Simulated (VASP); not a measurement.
## From an unnamed-code input to VASP: LuIO (strained measured structure)

Unnamed-code input

```yaml
crystal:
  lattice:
    - [3.6426342062, 0.0, 0.0]
    - [0.0, 3.6426342062, 0.0]
    - [0.0, 0.0, 9.4685693749]
  atoms:
    - { symbol: Lu, position: [0.0, 0.5, 0.3794538794] }
    - { symbol: Lu, position: [0.5, 0.0, 0.6205461206] }
    - { symbol: I, position: [0.5, 0.0, 0.1769883054] }
    - { symbol: I, position: [0.0, 0.5, 0.8230116946] }
    - { symbol: O, position: [0.0, 0.0, 0.5] }
    - { symbol: O, position: [0.5, 0.5, 0.5] }
kpoints:
  mp_grid: { grid: [6, 6, 4] }
  band_path:
    path:
      - [0.0, 0.0, 0.0]
      - [0.0, 0.5, 0.0]
      - [0.5, 0.5, 0.0]
      - [0.0, 0.0, 0.5]
      - [0.0, 0.5, 0.5]
      - [0.5, 0.5, 0.5]
      - [0.0, 0.395833, 0.0]
    npoints: 1
hamiltonian:
  xc: pbe
scf:
  occupations: { method: fermi_dirac, width: 0.02 }
  n_extra_bands: 5
output:
  forces: true
  stress: true
  eigenvalues: true
```

Write VASP inputs for this cell and level of theory.



INCAR

```
LWAVE = .FALSE.
EDIFF = 1E-7
LREAL = .FALSE.
NSW = 0
GGA = PE
LASPH = .TRUE.
ENCUT = 520
PREC = Accurate
IBRION = -1
ISIF = 2
NELM = 120
LCHARG = .FALSE.
SIGMA = 0.02
NBANDS = 31
ISMEAR = -1
```

KPOINTS

```
KPOINTS created by Atomic Simulation Environment
0
Gamma
6 6 4
0 0 0
```

KPOINTS_OPT

```
special points
7
Reciprocal
0.0000000000 0.0000000000 0.0000000000 1
0.0000000000 0.5000000000 0.0000000000 1
0.5000000000 0.5000000000 0.0000000000 1
0.0000000000 0.0000000000 0.5000000000 1
0.0000000000 0.5000000000 0.5000000000 1
0.5000000000 0.5000000000 0.5000000000 1
0.0000000000 0.3958330000 0.0000000000 1
```

POSCAR

```
Lu I  O
 1.0000000000000000
     3.6426342061999999    0.0000000000000000    0.0000000000000000
     0.0000000000000000    3.6426342061999999    0.0000000000000000
     0.0000000000000000    0.0000000000000000    9.4685693748999995
 Lu  I   O
   2   2   2
Cartesian
 -0.0000000000000000  1.8213171030999999  3.5928853812672594
  1.8213171030999999  0.0000000000000000  5.8756839936327401
  1.8213171030999999 -0.0000000000000000  1.6758260485044374
  0.0000000000000000  1.8213171030999999  7.7927433263955637
 -0.0000000000000000  0.0000000000000000  4.7342846874500006
  1.8213171030999999  1.8213171030999999  4.7342846874500006
```

VASP ran with the recommended PBE PAW datasets (44 valence electrons in the cell). Other inputs would serve too.

```
                             unnamed       VASP
gap between bands v and c    2.90 eV    2.94 eV
         least direct gap    3.68 eV    3.71 eV
                 pressure   10.4 GPa    8.3 GPa
            largest force  0.30 eV/Å  0.34 eV/Å
```

The two codes use different PAW datasets and cutoffs. VASP's cell holds 44 valence electrons and the unnamed code's 96. The unnamed code's stress includes a Pulay correction; VASP's doesn't.

Timing: the PBE single point behind this (6 atoms in its input) took 2.8 min of wall time on one MPI rank of Intel Xeon Platinum 8488C. Launch command: `mpirun -np 1 vasp_std`. The host was shared, so the time is rough.
